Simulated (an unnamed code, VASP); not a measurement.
# ZnS: VASP beside the unnamed code, part 2 of 2

Aim: how closely do two programs agree when they are given the same cell, functional and k mesh? The cell is taken from a series of runs on this material, whose earlier steps may have relaxed, scaled, displaced or heated it; both programs get it as it stands.

VASP 6.6.1 and the unnamed code.

So far: Set-up; VASP: zone-centre phonons, PBE.

### 3. The unnamed code: zone-centre phonons, PBE

Level of this step: the unnamed code beside VASP: Kohn-Sham DFT, plane waves, PBE (unnamed code).

The unnamed code runs on its PAW soft_1 files.

The same cell, functional and mesh now go to the unnamed code, which takes its cutoff from its data sets.

The input, input.yaml:

```yaml
crystal:
  lattice:
    - [0.0, 2.7023007965, 2.7762674725]
    - [2.7023007965, 0.0, 2.7762674725]
    - [2.7023007965, 2.7023007965, 0.0]
  atoms:
    - { symbol: S, position: [0.0, 0.0, 0.0] }
    - { symbol: Zn, position: [0.75, 0.75, 0.75] }
kpoints:
  mp_grid: { grid: [12, 12, 12] }
hamiltonian:
  xc: pbe
  pseudopotentials: { kind: paw, paw: { folder: soft_1 } }
scf:
  occupations: { method: fixed }
output:
  eigenvalues: true
phonons:
  method: dfpt
  dielectric: true
  rigid_motions: translations
```

The run is started by

```sh
> dft run input.yaml --threads 4 --pin off --max-ram 10240MiB --backend cpu --events-out ev --progress --plain --runs-dir out
```

Numbers of over 12 decimals in the logs are rounded to 6 here.

Output:

```text
Engine: dft, x86_64-unknown-linux-gnu
Pseudopotentials: kind: paw
Pseudopotential: S, paw, valence charge 6, recommended cutoff 420 eV (normal), soft_1/S.paw
Pseudopotential: Zn, paw, valence charge 12, recommended cutoff 420 eV (normal), soft_1/Zn.paw
Functional definition: PBE
  parameter kappa = 0.804
  parameter beta = 0.066725
  exchange = pbe_x(kappa = kappa, mu = beta*pi^2/3)
  correlation = pbe_c(beta = beta)
Crystal: 2 atoms, lattice volume = 40.547 Å³
Basis set: ecut = 420 eV, 789 PW (Γ), exchange–correlation on 54×54×54 points (8 copies of the dense FFT grid, shifted against one another)
Bands: 13, of which v1, the nominal top of the filled ones, is band 9 counted from 1 (8 counted from 0)
Symmetry: 8 space group operations
k-points: 868 of 1728 (irreducible under 1 space group operation, time reversal used)
Non-local potential: S, projectors of the file, l = 0: 2, l = 1: 2, l = 2: 1
Non-local potential: Zn, projectors of the file, l = 0: 2, l = 1: 2, l = 2: 3, l = 3: 1
PAW form: soft (Blöchl's): semilocal exchange-correlation on the pseudo side does not see the compensation charge
PAW one-centre angular grid: S, 110 points (default); XC on 64 Gauss nodes
PAW one-centre angular grid: Zn, 590 points (default); XC on 64 Gauss nodes
Initial density: superposition of atomic densities (chi_scale 0.1, normalization cell, long waves kept (reshape's long-wave potential 0.00 eV rms))
Initial wavefunctions: pseudopotential atomic-orbital guess
Functional: x = pbe(κ = 0.804, μ = 0.219515), c = pbe(β = 0.066725)
SCF iter   1: F=—  HF=-4222.826765 eV  |F-HF|=—  |Δ(HF+E_count)|=         —  Δρ=4.12e-2  dr2=4.13e-1  ethr=3.10e-3  ⟨swp⟩=5.1  Hψ=67351  notcnv=0  defer=1681
preconditioner: auto → none  [insulator: Δε(μ)=2.152 eV  Ē_g=12.430 eV  n_scr=14 (ndim 8)  ℏωp=24.7 eV  f_vac=0.000  ε∞_Penn≈5.0]
SCF iter   2: F=—  HF=-4222.744928 eV  |F-HF|=—  |Δ(HF+E_count)|=   8.18e-2  Δρ=1.42e-2  dr2=4.60e-2  ethr=2.30e-3  ⟨swp⟩=2.0  Hψ=26958  notcnv=0  defer=1686
SCF iter   3: F=—  HF=-4222.736564 eV  |F-HF|=—  |Δ(HF+E_count)|=   8.36e-3  Δρ=1.03e-2  dr2=2.11e-2  ethr=2.55e-4  ⟨swp⟩=2.0  Hψ=19998  notcnv=0  defer=1734
SCF iter   4: F=—  HF=-4222.733318 eV  |F-HF|=—  |Δ(HF+E_count)|=   3.25e-3  Δρ=2.38e-3  dr2=1.72e-3  ethr=1.17e-4  ⟨swp⟩=2.0  Hψ=26878  notcnv=0  defer=1734
SCF iter   5: F=—  HF=-4222.733244 eV  |F-HF|=—  |Δ(HF+E_count)|=   7.37e-5  Δρ=6.21e-4  dr2=8.84e-5  ethr=9.54e-6  ⟨swp⟩=2.2  Hψ=18906  notcnv=0  defer=1734
SCF iter   6: F=—  HF=-4222.733283 eV  |F-HF|=—  |Δ(HF+E_count)|=   3.91e-5  Δρ=9.03e-5  dr2=1.54e-6  ethr=4.91e-7  ⟨swp⟩=2.7  Hψ=19655  notcnv=0  defer=1039
SCF iter   7: F=—  HF=-4222.733283 eV  |F-HF|=—  |Δ(HF+E_count)|=   3.32e-7  Δρ=1.09e-5  dr2=3.38e-8  ethr=8.56e-9  ⟨swp⟩=2.0  Hψ=17697  notcnv=0
SCF iter   8: F=—  HF=-4222.733283 eV  |F-HF|=—  |Δ(HF+E_count)|=   8.62e-9  Δρ=9.04e-7  dr2=2.92e-10  ethr=1.88e-10  ⟨swp⟩=2.0  Hψ=18356  notcnv=0
SCF iter   9: F=-4222.733283 eV  HF=-4222.733283 eV  |F-HF|=4.18e-11  |Δ(HF+E_count)|=  1.18e-10  Δρ=3.07e-7  dr2=1.63e-11  ethr=1.00e-12  ⟨swp⟩=9.1  Hψ=84916  notcnv=0
SCF 1 converged in 9 iterations: F = -4222.733283 eV  dr2 = 1.63e-11
  greatest PAW one-centre occupation: 0.984 electrons in one spin orbital (limit 2), on the Zn atom at site 1 (counted from 0), in its partial waves of l = 2
NSCF: frozen V_eff on 3 k-points
DFPT response loops at Γ: preconditioner auto → none (the input reference at scf.mixing.eps_inf says where Resta's filter doesn't serve); β = 0.50; Broyden in place of MSR1
── the response to a field inside a basis, on 12×12×12 k-points: an SCF that follows is theirs, and a resumed run solves both again ──
Bands: 10, of which v1, the nominal top of the filled ones, is band 9 counted from 1 (8 counted from 0)
k-points: 468 of 1728 (irreducible under 2 space group operations, time reversal used)
Initial density: handed on by an earlier stage of this run
Initial wavefunctions: pseudopotential atomic-orbital guess (no wavefunctions were taken with the density)
Eigensolver: Dense (468 Hₖ)
SCF iter   1: F=—  HF=-4222.733719 eV  |F-HF|=—  |Δ(HF+E_count)|=         —  Δρ=3.54e-4  dr2=1.85e-5  ethr=1.00e-1
preconditioner: auto → none  [insulator: Δε(μ)=2.114 eV  Ē_g=9.737 eV  n_scr=14 (ndim 8)  ℏωp=24.7 eV  f_vac=0.028  ε∞_Penn≈7.5]
SCF iter   2: F=—  HF=-4222.733715 eV  |F-HF|=—  |Δ(HF+E_count)|=   4.29e-6  Δρ=3.97e-4  dr2=2.74e-5  ethr=1.03e-7
SCF iter   3: F=—  HF=-4222.733730 eV  |F-HF|=—  |Δ(HF+E_count)|=   1.48e-5  Δρ=3.66e-4  dr2=3.19e-5  ethr=1.03e-7
SCF iter   4: F=-4222.733714 eV  HF=-4222.733714 eV  |F-HF|=1.80e-8  |Δ(HF+E_count)|=   1.57e-5  Δρ=1.67e-5  dr2=5.79e-8  ethr=1.03e-7
SCF 1 converged in 4 iterations: F = -4222.733714 eV  dr2 = 5.79e-8
  greatest PAW one-centre occupation: 0.983 electrons in one spin orbital (limit 2), on the Zn atom at site 1 (counted from 0), in its partial waves of l = 2
DFPT response loops at Γ: mixed as the last ones told, above
SCF converged after 9 iterations
Free energy (F): -4222.733283 eV
Harris-Foulkes:  -4222.733283 eV  (|F-HF|=4.18e-11)
Internal energy: -4222.733283 eV  (E = F + TS)
E sigma→0 (E₀):  -4222.733283 eV
Fermi energy:    5.453169 eV
--- Per-component energies (eV) ---
  E_band       = 0.110898
  E_kinetic    = 252.418683
  E_local      = -2284.901657  (includes V_loc(G=0)·N_el)
  E_nonlocal   = 854.913256
  E_hartree    = 870.541178
  E_xc         = -167.020642
  E_vxc        = -133.281827  (∫ρ·V_xc dr)
  E_paw        = -2506.563040  (= ΣΔE_a)
  E_vpaw       = -430.119442  (= ΣTr[D̂ρ^β])
  E_aug_tail   = -0.000258  (compensation charges beyond the density's cutoff)
  E_ewald      = -1242.120804
  E_smearing   = -0.000000  (= −TS)
  E_closure    = 0.000000  (closes the sum)
  Σ components = -4222.733283   (vs F -4222.733283, Δ=0.00e0)
--- Band table (eV; the first three rows and the last of 868) ---
  k-point 0: bands = [... 5 lower, -0.3427, 5.3548, 5.4532, 5.4532, 7.4059, 11.8132, 11.8133, 11.8133]
  k-point 1: bands = [... 5 lower, -0.3440, 4.8350, 5.3225, 5.3911, 7.8759, 11.7246, 11.9322, 11.9332]
  k-point 2: bands = [... 5 lower, -0.3460, 3.7678, 5.1430, 5.2305, 8.5260, 11.7432, 12.1935, 12.2177]
  k-point 867: bands = [... 5 lower, -0.1526, 0.3090, 4.5204, 4.6662, 8.6585, 12.2364, 12.4496, 14.1832]
--- Phonons (Γ-DFPT): 4 representative perturbations + reference, on 868 of 1728 k-points (Σ response iterations 13) ---
  k mesh reduced under 1 symmetry operation, with k and −k counted as one. Each operation leaves every solved perturbation unchanged. A smaller set is not considered because the run solves the response to a homogeneous field
  ASR residual: 2.523e-4 → 0.000e0 eV/Å²; symmetrization residual: 8.084e-6 eV/Å²
  ASR residual per site (eV/Å²): 5.24e-5 2.52e-4
  Γ frequencies (cm⁻¹): 0.00 0.00 0.00 256.46 256.46 259.11
  ε∞ (high-frequency dielectric tensor):
        5.910710    -0.000000     0.000000
       -0.000000     5.910710     0.000000
        0.000000     0.000000     6.017355
  ε⁰ (static dielectric tensor: ions relaxed, cell fixed):
        9.349604    -0.000000    -0.000000
       -0.000000     9.349604    -0.000000
       -0.000000    -0.000000     9.633205
  ε⁰ − ε∞ (ionic part):
        3.438894     0.000000    -0.000000
        0.000000     3.438894    -0.000000
       -0.000000    -0.000000     3.615850
  softest optical mode at Γ: 256.46 cm⁻¹; the repairs (sum rule, projections) moved no ω² at Γ by more than (1.21 cm⁻¹)²
  Born effective charges Z* (e; rows j = field, columns β = displacement):
    site 0:
        -2.00235   -0.00000    0.00000
         0.00000   -2.00235   -0.00000
         0.00000   -0.00000   -2.07442
    site 1:
         2.00235    0.00000    0.00000
         0.00000    2.00235    0.00000
        -0.00000    0.00000    2.07442
  Z* charge neutrality: 1.027e-3 e pre-enforcement
  solved inside a basis spanned on kpoints, on 12×12×12 k-points, its susceptibility summed on 16×16×16: ε∞ is read to err by 1.5e-2, Z* by 1.3e-2 e (field_mesh: kpoints solves on kpoints); Z* is corrected for what the basis lacks
  optical modes at Γ without the LO–TO term, one row a degenerate level:
      ω (cm⁻¹)  modes    IR ((D/Å)²/amu)
        256.46      2             8.6000
        259.11      1             4.6151
  optical modes at Γ + LO–TO along q̂ = [1.0000, 0.0000, 0.0000]:
      ω (cm⁻¹)  modes    IR ((D/Å)²/amu)
        256.46      1             4.3000
        259.11      1             4.6151
        322.55      1             4.3000
  optical modes at Γ + LO–TO along q̂ = [0.0000, 1.0000, 0.0000]:
      ω (cm⁻¹)  modes    IR ((D/Å)²/amu)
        256.46      1             4.3000
        259.11      1             4.6151
        322.55      1             4.3000
  optical modes at Γ + LO–TO along q̂ = [0.0000, 0.0000, 1.0000]:
      ω (cm⁻¹)  modes    IR ((D/Å)²/amu)
        256.46      2             8.6000
        327.85      1             4.6151
```

Wall time 1.9 min (4 threads of Intel Xeon Platinum 8259CL at 2.50GHz (Skylake/Cascade Lake), shared host); peak memory 1.9 GiB.

### 4. Comparison

Known differences besides the potentials themselves: fixed occupations in the unnamed code, narrow Gaussian smearing in VASP; VASP's response is taken on the typed mesh, the unnamed code refines its own for the field response alone; the cutoff is 420 eV in the unnamed code and 500 eV in VASP. Total energies have different zeros and are not compared.

Both answers:

| quantity | unnamed code | VASP | difference |
| --- | --- | --- | --- |
| ε∞ xx | 5.91 | 5.90 | +0.10 % |
| ε∞ yy | 5.91 | 5.90 | +0.10 % |
| ε∞ zz | 6.02 | 6.01 | +0.16 % |
| Born charge of S1 (mean of the diagonal) (e) | -2.03 | -2.04 | +0.02 |
| Born charge of Zn2 (mean of the diagonal) (e) | 2.03 | 2.04 | -0.02 |
| optical mode 1 to 2 (cm⁻¹) | 256.5 | 256.7 | -0.09 % |
| optical mode 3 (cm⁻¹) | 259.1 | 259.8 | -0.28 % |

Modes are paired by rising frequency, not by their patterns, so a pair may set unlike modes beside each other; they are those without the splitting of longitudinal modes.

### 5. Summary of results

- r.m.s. difference of the optical zone-centre modes, each program's sorted by frequency (zone-centre phonons, PBE): 0.46 cm⁻¹

What this shows: The r.m.s. difference of the optical zone-centre modes, each program's sorted by frequency is 0.46 cm⁻¹ (zone-centre phonons, PBE). How closely two codes agree says nothing of how well the functional describes the real material.

[Lines on the potential files, build, host, timing and source positions are cut from VASP's logs without a mark.]

[Logs are printed without paths, hosts, clocks, repeated set-up lines and the standing remarks that a program may print on its own settings, such as how far it seeks lower states.]

[Hosts, paths, dates, database ids (printed as entryN), source tags and the programs' standing remarks are cut or masked in the printed files.]

[VASP runs that did not converge can be left out without a line of their own.]
